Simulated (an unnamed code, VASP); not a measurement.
# HfO2 in two plane-wave programs, part 2 of 2

Aim: how closely do two programs agree when they are given the same cell, functional and k mesh? The cell is taken from a series of runs on this material, whose earlier steps may have relaxed, scaled, displaced or heated it; both programs get it as it stands.

VASP 6.6.1 and the unnamed code.

So far: The starting structure; VASP: zone-centre phonons, PBEsol, pair 1.

## Step 3: unnamed code: zone-centre phonons, PBEsol, pair 1

Level of this step: the unnamed code beside VASP: Kohn-Sham DFT, plane waves, PBEsol (unnamed code).

The unnamed code runs on its PAW soft_1 files.

The same cell, functional and mesh now go to the unnamed code, which takes its cutoff from its data sets.

Contents of input.yaml:

```yaml
crystal:
  lattice:
    - [-0.0417403976, 2.513549761, 2.5261519766]
    - [2.513549761, -0.0417403976, 2.5261519766]
    - [2.4718093634, 2.4718093634, 0.0]
  atoms:
    - { symbol: O, position: [0.2526966895, 0.2526966895, 0.2473033105] }
    - { symbol: O, position: [0.7473033105, 0.7473033105, 0.7526966895] }
    - { symbol: Hf, position: [0.0, 0.0, 0.0] }
kpoints:
  mp_grid: { grid: [8, 8, 8] }
hamiltonian:
  xc: pbesol
  pseudopotentials: { kind: paw, paw: { folder: soft_1 }, xc_functional: pbe }
scf:
  occupations: { method: fixed }
output:
  eigenvalues: true
phonons:
  method: dfpt
```

On the command line:

```bash
$ dft run input.yaml --threads 4 --pin off --max-ram 10240MiB --backend cpu --events-out ev --progress --plain --runs-dir out
```

Numbers of over 12 decimals in the logs are rounded to 6 here.

What it wrote:

```text
zone centre: on kpoints.mp_grid the ground state, and the responses unless they are solved on pairs of k-points, stand on 150 of the mesh's 512 k-points, reduced under 2 symmetry operations, with k and −k counted as one. Each operation leaves every solved displacement unchanged or reverses it
Engine: dft, aarch64-unknown-linux-gnu
Pseudopotentials: kind: paw
Pseudopotential: O, paw, valence charge 6, recommended cutoff 420 eV (normal), soft_1/O.paw
Pseudopotential: Hf, paw, valence charge 26, recommended cutoff 420 eV (normal), soft_1/Hf.paw
Functional definition: PBEsol
  exchange = pbesol_x
  correlation = pbesol_c
Crystal: 3 atoms, lattice volume = 31.911 Å³
Basis set: ecut = 420 eV, 611 PW (Γ), exchange–correlation on 48×48×48 points (8 copies of the dense FFT grid, shifted against one another)
Bands: 23, of which v1, the nominal top of the filled ones, is band 19 counted from 1 (18 counted from 0)
Symmetry: 8 space group operations
k-points: 150 of 512 (irreducible under 2 space group operations, time reversal used)
Non-local potential: O, projectors of the file, l = 0: 2, l = 1: 2, l = 2: 1
Non-local potential: Hf, projectors of the file, l = 0: 3, l = 1: 2, l = 2: 2, l = 3: 3
PAW form: soft (Blöchl's): semilocal exchange-correlation on the pseudo side does not see the compensation charge
PAW frozen core: O, regenerated for the run's functional, and the local potential with it (the file was generated under x = pbe(κ = 0.804, μ = 0.219515), c = pbe(β = 0.066725))
PAW frozen core: Hf, regenerated for the run's functional, and the local potential with it (the file was generated under x = pbe(κ = 0.804, μ = 0.219515), c = pbe(β = 0.066725))
PAW one-centre angular grid: O, 110 points (default); XC on 64 Gauss nodes
PAW one-centre angular grid: Hf, 590 points (default); XC on 64 Gauss nodes
Initial density: superposition of atomic densities (chi_scale 0.1, normalization cell, long waves kept (reshape's long-wave potential 0.00 eV rms))
Initial wavefunctions: pseudopotential atomic-orbital guess
Functional: x = pbesol(κ = 0.804, μ = 0.123457), c = pbesol(β = 0.046)
SCF iter   1: F=—  HF=-16726.429509 eV  |F-HF|=—  |Δ(HF+E_count)|=         —  Δρ=9.06e-2  dr2=1.93e0  ethr=3.10e-3  ⟨swp⟩=4.1  Hψ=11401  notcnv=0  defer=286
preconditioner: auto → none  [insulator: Δε(μ)=3.010 eV  Ē_g=19.303 eV  n_scr=14 (ndim 8)  ℏωp=39.4 eV  f_vac=0.000  ε∞_Penn≈5.2]
SCF iter   2: F=—  HF=-16725.929696 eV  |F-HF|=—  |Δ(HF+E_count)|=   5.00e-1  Δρ=3.76e-2  dr2=3.92e-1  ethr=3.10e-3  ⟨swp⟩=2.2  Hψ=8104  notcnv=0  defer=260
SCF iter   3: F=—  HF=-16725.854104 eV  |F-HF|=—  |Δ(HF+E_count)|=   7.56e-2  Δρ=2.63e-2  dr2=1.15e-1  ethr=1.03e-3  ⟨swp⟩=2.0  Hψ=5999  notcnv=0  defer=300
SCF iter   4: F=—  HF=-16725.837841 eV  |F-HF|=—  |Δ(HF+E_count)|=   1.63e-2  Δρ=5.78e-3  dr2=4.73e-3  ethr=3.03e-4  ⟨swp⟩=2.8  Hψ=6820  notcnv=0  defer=300
SCF iter   5: F=—  HF=-16725.840867 eV  |F-HF|=—  |Δ(HF+E_count)|=   3.03e-3  Δρ=2.62e-3  dr2=7.35e-4  ethr=1.24e-5  ⟨swp⟩=2.0  Hψ=6904  notcnv=0  defer=300
SCF iter   6: F=—  HF=-16725.841201 eV  |F-HF|=—  |Δ(HF+E_count)|=   3.34e-4  Δρ=2.22e-4  dr2=5.31e-6  ethr=1.93e-6  ⟨swp⟩=2.0  Hψ=5701  notcnv=0  defer=297
SCF iter   7: F=—  HF=-16725.841202 eV  |F-HF|=—  |Δ(HF+E_count)|=   1.49e-6  Δρ=1.85e-5  dr2=7.16e-8  ethr=1.40e-8  ⟨swp⟩=2.2  Hψ=6264  notcnv=0  defer=3
SCF iter   8: F=—  HF=-16725.841201 eV  |F-HF|=—  |Δ(HF+E_count)|=   1.34e-6  Δρ=3.90e-6  dr2=2.45e-9  ethr=1.89e-10  ⟨swp⟩=2.2  Hψ=6386  notcnv=0
SCF iter   9: F=—  HF=-16725.841201 eV  |F-HF|=—  |Δ(HF+E_count)|=   2.02e-9  Δρ=6.77e-7  dr2=7.29e-11  ethr=1.00e-12  ⟨swp⟩=7.7  Hψ=26704  notcnv=0
SCF iter  10: F=-16725.841201 eV  HF=-16725.841201 eV  |F-HF|=3.64e-12  |Δ(HF+E_count)|=  3.64e-11  Δρ=6.54e-8  dr2=7.00e-13  ethr=1.00e-12  ⟨swp⟩=6.7  Hψ=19451  notcnv=0
SCF 1 converged in 10 iterations: F = -16725.841201 eV  dr2 = 7.00e-13
  greatest PAW one-centre occupation: 0.999 electrons in one spin orbital (limit 2), on the Hf atom at site 2 (counted from 0), in its partial waves of l = 3
DFPT response loops at Γ: preconditioner auto → none (the input reference at scf.mixing.eps_inf says where Resta's filter doesn't serve); β = 0.50; Broyden in place of MSR1
SCF converged after 10 iterations
Free energy (F): -16725.841201 eV
Harris-Foulkes:  -16725.841201 eV  (|F-HF|=3.64e-12)
Internal energy: -16725.841201 eV  (E = F + TS)
E sigma→0 (E₀):  -16725.841201 eV
Fermi energy:    15.092622 eV
--- Per-component energies (eV) ---
  E_band       = 18.036825
  E_kinetic    = 743.195034
  E_local      = -6919.848627  (includes V_loc(G=0)·N_el)
  E_nonlocal   = 176.549121
  E_hartree    = 3303.504757
  E_xc         = -406.194309
  E_vxc        = -436.491474  (∫ρ·V_xc dr)
  E_paw        = -7892.901656  (= ΣΔE_a)
  E_vpaw       = -152.378403  (= ΣTr[D̂ρ^β])
  E_aug_tail   = 0.001689  (compensation charges beyond the density's cutoff)
  E_ewald      = -5731.468841
  E_core_change = 1.321632  (= ΣΔE_core)
  E_smearing   = -0.000000  (= −TS)
  E_closure    = 0.000000  (closes the sum)
  Σ components = -16725.841201   (vs F -16725.841201, Δ=0.00e0)
--- Band table (eV; the first three rows and the last of 150) ---
  k-point 0: bands = [... 15 lower, 9.5597, 14.3975, 14.4258, 14.4987, 18.8598, 18.9331, 20.8292, 25.6475]
  k-point 1: bands = [... 15 lower, 10.0033, 13.9370, 14.1020, 14.1707, 19.2026, 19.2323, 21.4492, 25.1034]
  k-point 2: bands = [... 15 lower, 11.0415, 12.9955, 13.5808, 13.5811, 19.6474, 19.7355, 22.0786, 24.6117]
  k-point 149: bands = [... 15 lower, 11.6386, 13.2942, 13.6083, 15.0435, 18.7774, 20.6112, 21.7862, 23.1390]
--- Phonons (Γ-DFPT): 4 representative perturbations + reference, on 150 of 512 k-points (Σ response iterations 15) ---
  k mesh reduced under 2 symmetry operations, with k and −k counted as one. Each operation leaves every solved displacement unchanged or reverses it
  ASR residual: 2.615e-5 → 0.000e0 eV/Å²; symmetrization residual: 1.123e-6 eV/Å²
  ASR residual per site (eV/Å²): 2.62e-5 2.62e-5 1.65e-5
  Γ frequencies (cm⁻¹): 0.00 0.00 0.00 223.23 242.93 259.30 580.75 584.35 590.72
  non-analytic LO–TO correction: not included (Born effective charges unavailable; polar crystals: no LO–TO splitting at Γ)
```

It took 12 s on 4 threads of Arm Neoverse V2, shared host; peak memory 0.67 GiB.

In the SCF lines HF is the Harris–Foulkes energy and dr2 the Hartree energy of the density residual, in eV; the loop may stop once dr2 is under the threshold and the program's other checks hold. Hψ counts applications of the Hamiltonian.

## Step 4: Differences

Known differences besides the potentials themselves: fixed occupations in the unnamed code, narrow Gaussian smearing in VASP; the data sets hold 38 valence electrons in the unnamed code (on its PAW soft_1 files) and 22 in VASP; the cutoff is 420 eV in the unnamed code and 600 eV in VASP; the unnamed code makes its cores anew for this functional, VASP keeps those of its PBE data sets. Total energies have different zeros and are not compared.

Compared:

| quantity | unnamed code | VASP | difference |
| --- | --- | --- | --- |
| optical mode 1 (cm⁻¹) | 223.2 | 218.6 | +2.13 % |
| optical mode 2 (cm⁻¹) | 242.9 | 238.7 | +1.76 % |
| optical mode 3 (cm⁻¹) | 259.3 | 255.7 | +1.40 % |
| optical mode 4 (cm⁻¹) | 580.8 | 577.4 | +0.57 % |
| optical mode 5 (cm⁻¹) | 584.4 | 580.9 | +0.59 % |
| optical mode 6 (cm⁻¹) | 590.7 | 587.9 | +0.47 % |

Modes are paired by rising frequency, not by their patterns, so a pair may set unlike modes beside each other; they are those without the splitting of longitudinal modes.

## Step 5: VASP: zone-centre phonons, PBEsol, pair 2

Second derivatives magnify differences that forces hide, and they need a tight electronic threshold. The cell compared in this pair holds 32.00 Å³, against 31.91 Å³ for the pair before.

Contents of INCAR:

```
SYSTEM = HfO2
PREC = Accurate
ENCUT = 600
EDIFF = 1E-08
NELM = 120
ISMEAR = 0
SIGMA = 0.01
LREAL = .FALSE.
ALGO = Normal
GGA = PS
NBANDS = 17
LASPH = .TRUE.
LORBIT = 11
LWAVE = .FALSE.
LCHARG = .FALSE.
ISIF = 2
IBRION = 8
GGA_COMPAT = .FALSE.
EFERMI = MIDGAP
KPAR = 2
```

Contents of POSCAR:

```
HfO2
1.0
   -0.0207932483      2.5178251562      2.5240762479
    2.5178251562     -0.0207932483      2.5240762479
    2.4970319079      2.4970319079      0.0000000000
O Hf
2 1
Direct
    0.2513251620      0.2513251620      0.2486748380
    0.7486748380      0.7486748380      0.7513251620
    0.0000000000      0.0000000000      0.0000000000
```

Contents of KPOINTS:

```
Automatic mesh
0
Gamma
8 8 8
0 0 0
```

Potentials, in the order of the species: O and Hf_pv (PBE family, release 64).

On the command line:

```bash
$ mpirun -np 2 vasp_std
```

What it wrote:

```text
[banner, memory and clock lines left out]
running    2 mpi-ranks, on    1 nodes
[...]
[... a notice as in an earlier step ...]

 LDA part: xc-table for (Slater+PW92), standard interpolation
 POSCAR, INCAR and KPOINTS ok, starting setup
[...]
entering main loop
       N       E                     dE             d eps       ncg     rms          rms(c)
DAV:   1     0.103052222106E+03    0.10305E+03   -0.13833E+04  3230   0.144E+03
DAV:   2    -0.327036858416E+02   -0.13576E+03   -0.13172E+03  4303   0.314E+02
DAV:   3    -0.368379361947E+02   -0.41343E+01   -0.41259E+01  3687   0.504E+01
DAV:   4    -0.368617252893E+02   -0.23789E-01   -0.23784E-01  4282   0.422E+00
[...]
DAV:  13    -0.316366163518E+02   -0.46277E-06   -0.75567E-07  4076   0.749E-03    0.855E-03
DAV:  14    -0.316366164273E+02   -0.75489E-07   -0.49245E-08  3681   0.181E-03    0.812E-04
DAV:  15    -0.316366164220E+02    0.52601E-08   -0.52345E-09  2404   0.561E-04
   1 F= -.31636616E+02 E0= -.31636616E+02  d E =0.000000E+00
[...]
RMM:  14    -0.224156431009E+00   -0.26165E-08   -0.23291E-07  8766   0.149E-05    0.953E-06
RMM:  15    -0.224156433941E+00   -0.29324E-08   -0.11124E-07  7821   0.124E-05    0.323E-06
RMM:  16    -0.224156433083E+00    0.85778E-09   -0.54443E-08  7134   0.111E-05    0.290E-06
 first order change of Fermi-energy  -0.16665E-03
 force on displaced ion       3 direction 1 :  -5.509  -0.432   0.000
 Linear response progress:
  Degree of freedom:   4/  4
       N       E                     dE             d eps       ncg     rms          rms(c)
RMM:   1    -0.233174866142E+00   -0.23317E+00    0.21992E+00  4025   0.965E+00
RMM:   2    -0.226050023845E+00    0.71248E-02   -0.28668E-02  4861   0.115E+00    0.813E-01
RMM:   3    -0.225180507502E+00    0.86952E-03   -0.10029E-03  5835   0.158E-01    0.429E-01
RMM:   4    -0.224491804828E+00    0.68870E-03   -0.11795E-04  6278   0.673E-02    0.194E-01
[...]
RMM:  13    -0.224112702467E+00   -0.94980E-08   -0.38520E-07  7083   0.230E-05    0.399E-06
RMM:  14    -0.224112703570E+00   -0.11038E-08   -0.19676E-07  5861   0.151E-05    0.925E-06
RMM:  15    -0.224112705796E+00   -0.22257E-08   -0.95909E-08  4852   0.119E-05    0.377E-06
 first order change of Fermi-energy   0.13824E-04
 force on displaced ion       3 direction 3 :  -0.000  -0.000  -5.504
 Linear response finished
```

OUTCAR, selected parts (step 5):

```text
  Total       -0.5773466     -0.5773466     -0.8156014      0.2266123     -0.0000000     -0.0000000
  in kB      -28.9063477    -28.9063477    -40.8351872     11.3459310     -0.0000000     -0.0000000
  external PRESSURE =     -32.8826275 kB  Pullay stress =       0.0000000 kB

 POSITION                                       TOTAL-FORCE (eV/Angst)
 -----------------------------------------------------------------------------------
      1.24852      1.24852      1.26873         0.000000      0.000000     -0.008619
      3.74555      3.74555      3.77942         0.000000      0.000000      0.008619
      0.00000      0.00000      0.00000         0.000000      0.000000     -0.000000
 -----------------------------------------------------------------------------------
    total drift:                               -0.000000     -0.000000     -0.000000

[... 1 part as in an earlier step ...]

[... 1 further part left out ...]
```

## Step 6: unnamed code: zone-centre phonons, PBEsol, pair 2

The same cell, functional and mesh now go to the unnamed code, which takes its cutoff from its data sets.

The cell is taken from a series of runs on this material, whose earlier steps may have relaxed, scaled, displaced or heated it; both programs get it as it stands.

input.yaml, the sections that differ from step 3:

```yaml
crystal:
  lattice:
    - [-0.0207932483, 2.5178251562, 2.5240762479]
    - [2.5178251562, -0.0207932483, 2.5240762479]
    - [2.4970319079, 2.4970319079, 0.0]
  atoms:
    - { symbol: O, position: [0.251325162, 0.251325162, 0.248674838] }
    - { symbol: O, position: [0.748674838, 0.748674838, 0.751325162] }
    - { symbol: Hf, position: [0.0, 0.0, 0.0] }
# kpoints, hamiltonian, scf, output, phonons: as in step 3
```

On the command line:

```bash
$ dft run input.yaml --threads 4 --pin off --max-ram 10240MiB --backend cpu --events-out ev --progress --plain --runs-dir out
```

What it wrote:

```text
[...]
Crystal: 3 atoms, lattice volume = 32.000 Å³
Basis set: ecut = 420 eV, 609 PW (Γ), exchange–correlation on 48×48×48 points (8 copies of the dense FFT grid, shifted against one another)
Bands: 23, of which v1, the nominal top of the filled ones, is band 19 counted from 1 (18 counted from 0)
Symmetry: 8 space group operations
k-points: 150 of 512 (irreducible under 2 space group operations, time reversal used)
[...]
k-point 2: bands = [... 15 lower, 10.9700, 12.9623, 13.5375, 13.5377, 19.5928, 19.6366, 22.0049, 24.4375]
  k-point 149: bands = [... 15 lower, 11.5279, 13.3131, 13.4707, 15.0063, 18.7182, 20.5397, 21.7418, 23.1849]
[...]
ASR residual: 4.270e-5 → 0.000e0 eV/Å²; symmetrization residual: 2.999e-6 eV/Å²
  ASR residual per site (eV/Å²): 3.20e-5 3.20e-5 4.27e-5
  Γ frequencies (cm⁻¹): 0.00 0.00 0.00 230.04 239.30 248.22 580.24 582.37 585.72
[...]
[key lines of the parts left out:]
SCF converged after 10 iterations
Free energy (F): -16725.848308 eV
Fermi energy:    15.032228 eV
```

Run time: 12 s. Hardware: 4 threads of Arm Neoverse V2, shared host; peak memory 0.66 GiB.

## Step 7: Comparison

What differs besides the data sets and the points named for the pairs above, as far as they apply: the data sets hold 38 valence electrons in the unnamed code (on its PAW soft_1 files) and 22 in VASP. Total energies have different zeros and are not compared.

Both answers:

| quantity | unnamed code | VASP | difference |
| --- | --- | --- | --- |
| optical mode 1 (cm⁻¹) | 230.0 | 225.0 | +2.22 % |
| optical mode 2 (cm⁻¹) | 239.3 | 234.6 | +1.99 % |
| optical mode 3 (cm⁻¹) | 248.2 | 243.9 | +1.75 % |
| optical mode 4 (cm⁻¹) | 580.2 | 576.6 | +0.63 % |
| optical mode 5 (cm⁻¹) | 582.4 | 578.6 | +0.65 % |
| optical mode 6 (cm⁻¹) | 585.7 | 582.3 | +0.59 % |

Modes are paired by rising frequency, not by their patterns, so a pair may set unlike modes beside each other; they are those without the splitting of longitudinal modes.

## Step 8: What came out

| Quantity | Value |
| --- | --- |
| r.m.s. difference of the optical zone-centre modes, each program's sorted by frequency (zone-centre phonons, PBEsol, pair 1) | 3.7 cm⁻¹ |
| difference in optical mode 1 (zone-centre phonons, PBEsol, pair 1) | +2.1 % |
| r.m.s. difference of the optical zone-centre modes, each program's sorted by frequency (zone-centre phonons, PBEsol, pair 2) | 4.2 cm⁻¹ |
| difference in optical mode 1 (zone-centre phonons, PBEsol, pair 2) | +2.2 % |

**Reading.** The r.m.s. difference of the optical zone-centre modes, each program's sorted by frequency is 3.7 cm⁻¹ (zone-centre phonons, PBEsol, pair 1). The data sets hold unlike numbers of valence electrons (38 in the unnamed code and 22 in VASP), so part of the differences may come from the potentials. Among the rows given in per cent, the largest difference of the zone-centre phonons, PBEsol, pair 1 pair is in optical mode 1, +2.1 %. Among the rows given in per cent, the largest difference of the zone-centre phonons, PBEsol, pair 2 pair is in optical mode 1, +2.2 %. Such differences can come from data sets, numerical settings and the points named under the comparisons, not from the functional's error against experiment.

[Lines on the potential files, build, host, timing and source positions are cut from VASP's logs without a mark.]

[Logs are printed without paths, hosts, clocks, repeated set-up lines and the standing remarks that a program may print on its own settings, such as how far it seeks lower states.]

[Hosts, paths, dates, database ids (printed as entryN), source tags and the programs' standing remarks are cut or masked in the printed files.]

[VASP runs that did not converge can be left out without a line of their own.]
